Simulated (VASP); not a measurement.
Input of a VASP 6.6.1 run:

The input INCAR:

```
  ALGO = Normal
  EDIFF = 1E-8
  ENCUT = 400
  GGA = PS
  GGA_COMPAT = F
  ISIF = 2
  ISMEAR = -1
  LASPH = T
  LCHARG = F
  LEFG = T
  LMAXMIX = 6
  LREAL = F
  LWAVE = F
  NBANDS = 33
  NELM = 200
  PREC = Accurate
  SIGMA = 0.05
```

The input KPOINTS:

```
k-points
0
Gamma
  8 8 8
```

File POSCAR:

```
LaTl3
1.0
    4.7990000000     -0.0239950000     -0.0239950000
   -0.0239950000      4.7990000000     -0.0239950000
   -0.0239950000     -0.0239950000      4.7990000000
La Tl
1 3
Direct
    0.0000000000      0.0000000000      0.0000000000
    0.0000000000      0.5000000000      0.5000000000
    0.5000000000      0.0000000000      0.5000000000
    0.5000000000      0.5000000000      0.0000000000
```

Potentials or basis: VASP PAW PBE potentials, release 64 (La, Tl_d).

Command:

```bash
$ cat potpaw_PBE.64/La/POTCAR potpaw_PBE.64/Tl_d/POTCAR > POTCAR
$ mpirun -np 1 vasp_std > vasp.out
```

Q: Estimate the pressure.

A: -0.2 GPa.

Q: Predict the band gap on the k mesh.

A: Zero (bands 25 and 26 overlap by 1.46 eV).

Electric field gradients, principal values (V/Å²):
```csv
atom,least,middle,greatest (by size)
1 La,3.981,3.981,-7.961
2 Tl,-124.360,-138.337,262.698
3 Tl,-124.360,-138.337,262.698
4 Tl,-124.360,-138.337,262.698
```

Caveat: the cell differs from its parent crystal (equal xy, yz and zx shear strains of -1 %); without QUAD_EFG the Cq values of the log hold for a quadrupole moment of 1 mb, not for the nuclei; the PAW data sets were made with another functional, which shifts forces and pressure a little; spin-orbit coupling is left out, which moves the levels of the heavy elements.

The VASP run behind this (4 atoms in its input) took 60 s (wall time) on one MPI rank of Intel Xeon 6975P-C (Granite Rapids). The host was shared with other jobs.
